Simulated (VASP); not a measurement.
# CaZn3 (Pm-3m) in VASP: single point with PBEsol+D3(BJ)

Aim: the single point of CaZn3 with PBEsol+D3(BJ).

Everything below comes from runs of VASP 6.6.1. Logs are shortened: lines on timing, memory, paths and dates and some standing lists are left out, and cuts for length are marked.

## (1) The cell of the first run

Symmetry: Pm-3m, No. 221, cubic system. The conventional cell has a = 4.335 Å, b = 4.335 Å, c = 4.335 Å, α = 90.00°, β = 90.00°, γ = 90.00°. Within 4.0 Å of Ca (site symmetry m-3m) lie 12 Zn at 3.07 Å. Within 4.0 Å of Zn (site symmetry 4/mmm) lie 4 Ca at 3.07 Å and 8 Zn at 3.07 Å.

## (2) Single point, PBEsol+D3(BJ)

The input, INCAR:

```
PREC = Accurate
ENCUT = 500
EDIFF = 1E-6
ISMEAR = -1
SIGMA = 0.02
LREAL = F
LASPH = T
NELM = 120
ALGO = Normal
ISIF = 2
LWAVE = F
LCHARG = F
GGA = PS
IVDW = 12
NBANDS = 31
GGA_COMPAT = F
```

The input, KPOINTS:

```
regular mesh
0
Gamma
  5 5 5
```

The input, POSCAR:

```
CaZn3
1.0
    4.3348360000      0.0000000000      0.0000000000
    0.0000000000      4.3348360000      0.0000000000
    0.0000000000      0.0000000000      4.3348360000
Ca Zn
1 3
Direct
    0.0000000000      0.0000000000      0.0000000000
    0.5000000000      0.5000000000      0.0000000000
    0.5000000000      0.0000000000      0.5000000000
    0.0000000000      0.5000000000      0.5000000000
```

Potentials or basis: VASP PAW PBE potentials, release 64 (Ca_sv, Zn).

The run is started by

```console
cat potpaw_PBE.64/Ca_sv/POTCAR potpaw_PBE.64/Zn/POTCAR > POTCAR
mpirun -np 1 vasp_std > vasp.out
```

OUTCAR:

```text
PREC = Accurate
   ENCUT = 500
   EDIFF = 1E-6
   ISMEAR = -1
   LREAL = F
   LASPH = T
   NELM = 120
   ISIF = 2
   GGA = PS
   IVDW = 12
 IVDW          = 12

 ion  position               nearest neighbor table
   1  0.000  0.000  0.000-   2 3.07   3 3.07   4 3.07   3 3.07   4 3.07   2 3.07   4 3.07   4 3.07
                             2 3.07   3 3.07   3 3.07   2 3.07
   2  0.500  0.500  0.000-   1 3.07   1 3.07   1 3.07   1 3.07
   3  0.500  0.000  0.500-   1 3.07   1 3.07   1 3.07   1 3.07
   4  0.000  0.500  0.500-   1 3.07   1 3.07   1 3.07   1 3.07

  LATTYP: Found a simple cubic cell.
 ALAT       =     4.3348360000

  Lattice vectors:

 A1 = (   4.3348360000,   0.0000000000,   0.0000000000)
 A2 = (   0.0000000000,   4.3348360000,   0.0000000000)
 A3 = (   0.0000000000,   0.0000000000,   4.3348360000)

Analysis of symmetry for initial positions (statically):
=====================================================================
 Subroutine PRICEL returns:
 Original cell was already a primitive cell.

 Routine SETGRP: Setting up the symmetry group for a
 simple cubic supercell.

 Subroutine GETGRP returns: Found 48 space group operations
 (whereof 48 operations were pure point group operations)
 out of a pool of 48 trial point group operations.

The static configuration has the point symmetry O_h .

Analysis of symmetry for dynamics (positions and initial velocities):
=====================================================================
 Subroutine PRICEL returns:
 Original cell was already a primitive cell.

 Routine SETGRP: Setting up the symmetry group for a
 simple cubic supercell.

 Subroutine GETGRP returns: Found 48 space group operations
 (whereof 48 operations were pure point group operations)
 out of a pool of 48 trial point group operations.

The dynamic configuration has the point symmetry O_h .

 Subroutine INISYM returns: Found 48 space group operations
 (whereof 48 operations are pure point group operations),
 and found     1 'primitive' translations

----------------------------------------------------------------------------------------

                                     Primitive cell

  volume of cell :      81.4550

  direct lattice vectors                    reciprocal lattice vectors
     4.334836000  0.000000000  0.000000000     0.230689235  0.000000000  0.000000000
     0.000000000  4.334836000  0.000000000     0.000000000  0.230689235  0.000000000
     0.000000000  0.000000000  4.334836000     0.000000000  0.000000000  0.230689235

  length of vectors
     4.334836000  4.334836000  4.334836000     0.230689235  0.230689235  0.230689235

  position of ions in fractional coordinates (direct lattice)
     0.000000000  0.000000000  0.000000000
     0.500000000  0.500000000  0.000000000
     0.500000000  0.000000000  0.500000000
     0.000000000  0.500000000  0.500000000

  ion indices of the primitive-cell ions
   primitive index   ion index
                 1           1
                 2           2
                 3           3
                 4           4

----------------------------------------------------------------------------------------

 KPOINTS: regular mesh

Automatic generation of k-mesh.
 Grid dimensions read from file:
 generate k-points for:    5    5    5

 Generating k-lattice:

  Cartesian coordinates                     Fractional coordinates (reciprocal lattice)
     0.046137847  0.000000000  0.000000000     0.200000000  0.000000000  0.000000000
     0.000000000  0.046137847  0.000000000     0.000000000  0.200000000  0.000000000
     0.000000000  0.000000000  0.046137847     0.000000000  0.000000000  0.200000000

  Length of vectors
     0.046137847  0.046137847  0.046137847

  Shift w.r.t. Gamma in fractional coordinates (k-lattice)
     0.000000000  0.000000000  0.000000000

 Subroutine IBZKPT returns following result:
 ===========================================

 Found     10 irreducible k-points:

 Following reciprocal coordinates:
            Coordinates               Weight
  0.000000  0.000000  0.000000      1.000000
  0.200000  0.000000  0.000000      6.000000
  0.400000  0.000000  0.000000      6.000000
  0.200000  0.200000  0.000000     12.000000
  0.400000  0.200000  0.000000     24.000000
  0.400000  0.400000  0.000000     12.000000
  0.200000  0.200000  0.200000      8.000000
  0.400000  0.200000  0.200000     24.000000
  0.400000  0.400000  0.200000     24.000000
  0.400000  0.400000  0.400000      8.000000
   k-points           NKPTS =     10   k-points in BZ     NKDIM =     10   number of bands    NBANDS=     31
   number of dos      NEDOS =    301   number of ions     NIONS =      4
   total plane-waves  NPLWV =  32768
   dimension x,y,z NGX =    32 NGY =   32 NGZ =   32
   dimension x,y,z NGXF=    64 NGYF=   64 NGZF=   64
   ions per type =               1   3
   NGX,Y,Z   is equivalent  to a cutoff of  12.27, 12.27, 12.27 a.u.
   NGXF,Y,Z  is equivalent  to a cutoff of  24.54, 24.54, 24.54 a.u.
 SYSTEM =  unknown system
   PREC   = accura    normal or accurate (medium, high low for compatibility)
   ISTART =      0    job   : 0-new  1-cont  2-samecut
   ICHARG =      2    charge: 1-file 2-atom 10-const
   ISPIN  =      1    spin polarized calculation?
   LNONCOLLINEAR =      F non collinear calculations
   LSORBIT =      F    spin-orbit coupling
   LASPH  =      T    aspherical Exc in radial PAW
   ENCUT  =  500.0 eV  36.75 Ry    6.06 a.u.   7.90  7.90  7.90*2*pi/ulx,y,z
   NELM   =    120;   NELMIN=  2; NELMDL= -5     # of ELM steps
   EDIFF  = 0.1E-05   stopping-criterion for ELM
   LREAL  =      F    real-space projection
   EDIFFG = 0.1E-04   stopping-criterion for IOM
   NSW    =      0    number of steps for IOM
   IBRION =     -1    ionic relax: 0-MD 1-quasi-New 2-CG
   NFREE  =      0    steps in history (QN), initial steepest desc. (CG)
   ISIF   =      2    stress and relaxation
   ISYM   =      2    0-nonsym 1-usesym 2-fastsym
   POTIM  = 0.5000    time-step for ionic-motion
   TEBEG  =    0.0;   TEEND  =   0.0 temperature during run
   PSTRESS=    0.0 pullay stress
   NELECT =      46.0000    total number of electrons
   NUPDOWN=      -1.0000    fix difference up-down
   EMIN   =  10.00;   EMAX   =-10.00  energy-range for DOS
   EFERMI =   0.00;   METHOD = LEGACY
   ISMEAR =    -1;   SIGMA  =   0.02  broadening in eV -4-tet -1-fermi 0-gaus
   EFERMI_NEDOS =   21; number of points for ismear=-14 and -15
   IALGO  =     38    algorithm
   IMIX   =      4    mixing-type and parameters
     AMIX     =   0.40;   BMIX     =  1.00
     AMIX_MAG =   1.60;   BMIX_MAG =  1.00
  volume/ion in A,a.u.               =      20.36       137.42
  Fermi-wavevector in a.u.,A,eV,Ry     =   1.353178  2.557135 24.913483  1.831089
  Thomas-Fermi vector in A             =   2.480455
   LORBIT       =      0    0 simple, 1 ext, 2 COOP (PROOUT), +10 PAW based schemes
   GGA     = PS    functional components
   LHFCALC =     F    Hartree Fock is set to
   AEXX    =    0.0000 exact exchange contribution
   IVDW    =    12    specifies the selected vdW correction
   LEPSILON=     F    determine dielectric tensor
   LRPA    =     F    only Hartree local field effects (RPA)
 non-spin polarized calculation
  energy-cutoff  :      500.00
  volume of cell :       81.46
 maximum number of plane-waves:      2103
 NGX is ok and might be reduce to    32
   NGX = 15   NGY = 15   NGZ = 15

 number of electron      46.0000029 magnetization

 Free energy of the ion-electron system (eV)
  ---------------------------------------------------
  ext. energy  EPLUGINS =         0.00000000
  ---------------------------------------------------
  free energy    TOTEN  =        -7.07491531 eV

  energy without entropy =       -7.06975882  energy(sigma->0) =       -7.07233706

 E-fermi :   2.4310     XC(G=0): -10.3263

 val. band max:        2.2618924001   @ k =   0.4000   0.4000   0.4000
 cond. band min:       2.4502221101   @ k =   0.4000   0.2000   0.2000
 fundamental gap:      0.1883297100
 Fermi energy:         2.4309829883

 k-point     1 :       0.0000    0.0000    0.0000
  band No.  band energies     occupation
      1     -38.2408      2.00000
      2     -19.3804      2.00000
      3     -19.3804      2.00000
      4     -19.3804      2.00000
      5      -5.5558      2.00000
      6      -5.0306      2.00000
[... 23 lines left out ...]
     30       7.8925      0.00000
     31       7.8925      0.00000

 k-point     2 :       0.2000    0.0000    0.0000
  band No.  band energies     occupation
      1     -38.2402      2.00000
      2     -19.3952      2.00000
      3     -19.3797      2.00000
      4     -19.3797      2.00000
      5      -5.2410      2.00000
      6      -4.9983      2.00000
[... 23 lines left out ...]
     30       7.6391      0.00000
     31       8.7847      0.00000

 k-point     3 :       0.4000    0.0000    0.0000
  band No.  band energies     occupation
      1     -38.2393      2.00000
      2     -19.4192      2.00000
      3     -19.3786      2.00000
      4     -19.3786      2.00000
      5      -4.9544      2.00000
      6      -4.9496      2.00000
[... 23 lines left out ...]
     30       7.3140      0.00000
     31       8.3182      0.00000

 k-point     4 :       0.2000    0.2000    0.0000
  band No.  band energies     occupation
      1     -38.2397      2.00000
      2     -19.3951      2.00000
      3     -19.3928      2.00000
      4     -19.3790      2.00000
      5      -5.0444      2.00000
      6      -4.9712      2.00000
[... 159 lines left out ...]
     30       7.0016      0.00000
     31       8.6929      0.00000

 k-point     9 :       0.4000    0.4000    0.2000
  band No.  band energies     occupation
      1     -38.2376      2.00000
      2     -19.4116      2.00000
      3     -19.4106      2.00000
      4     -19.3885      2.00000
      5      -4.9528      2.00000
      6      -4.9176      2.00000
[... 23 lines left out ...]
     30       7.8369      0.00000
     31       8.0049      0.00000

 k-point    10 :       0.4000    0.4000    0.4000
  band No.  band energies     occupation
      1     -38.2368      2.00000
      2     -19.4083      2.00000
      3     -19.4071      2.00000
      4     -19.4071      2.00000
      5      -5.0040      2.00000
      6      -4.9968      2.00000
[... 23 lines left out ...]
     30       8.0223      0.00000
     31       8.0223      0.00000

------------------------ aborting loop because EDIFF is reached ----------------------------------------

 Edisp (eV)   -1.27679

 E8    (eV) :    -0.8576

  FORCE on cell =-STRESS in cart. coord.  units (eV):
  Direction    XX          YY          ZZ          XY          YZ          ZX
  --------------------------------------------------------------------------------------
  -------------------------------------------------------------------------------------
  Total      -2.79263    -2.79263    -2.79263     0.00000     0.00000    -0.00000
  in kB     -54.92952   -54.92952   -54.92952     0.00000     0.00000    -0.00000
  external pressure =      -54.93 kB  Pullay stress =        0.00 kB

 VOLUME and BASIS-vectors are now :
 -----------------------------------------------------------------------------
  energy-cutoff  :      500.00
  volume of cell :       81.46
      direct lattice vectors                 reciprocal lattice vectors
     4.334836000  0.000000000  0.000000000     0.230689235  0.000000000  0.000000000
     0.000000000  4.334836000  0.000000000     0.000000000  0.230689235  0.000000000
     0.000000000  0.000000000  4.334836000     0.000000000  0.000000000  0.230689235

 POSITION                                       TOTAL-FORCE (eV/Angst)
 -----------------------------------------------------------------------------------
      0.00000      0.00000      0.00000         0.000000      0.000000      0.000000
      2.16742      2.16742      0.00000         0.000000      0.000000      0.000000
      2.16742      0.00000      2.16742         0.000000      0.000000      0.000000
      0.00000      2.16742      2.16742         0.000000      0.000000      0.000000
 -----------------------------------------------------------------------------------
    total drift:                                0.000000     -0.000000     -0.000000

  FREE ENERGIE OF THE ION-ELECTRON SYSTEM (eV)
  ---------------------------------------------------
  free  energy   TOTEN  =        -8.3517050522 eV

  energy  without entropy=       -8.3465485599  energy(sigma->0) =       -8.34912681
```

Wall time 37 s (1 thread of Intel Xeon 8259CL, shared host); peak memory 0.19 GiB.

What came out:

```yaml
Free_energy: -8.3517 eV
Pressure: -5.5 GPa
Band_gap_on_the_k_mesh: zero (bands 23 and 24 overlap by 1.12 eV)
Dispersion_energy_per_atom: -0.319 eV
```

Caveat: the cell stands under tension; the PAW data sets were made with another functional, which shifts forces and pressure a little.

The gap in the log of VASP goes by the Fermi energy; the results here count the filled bands.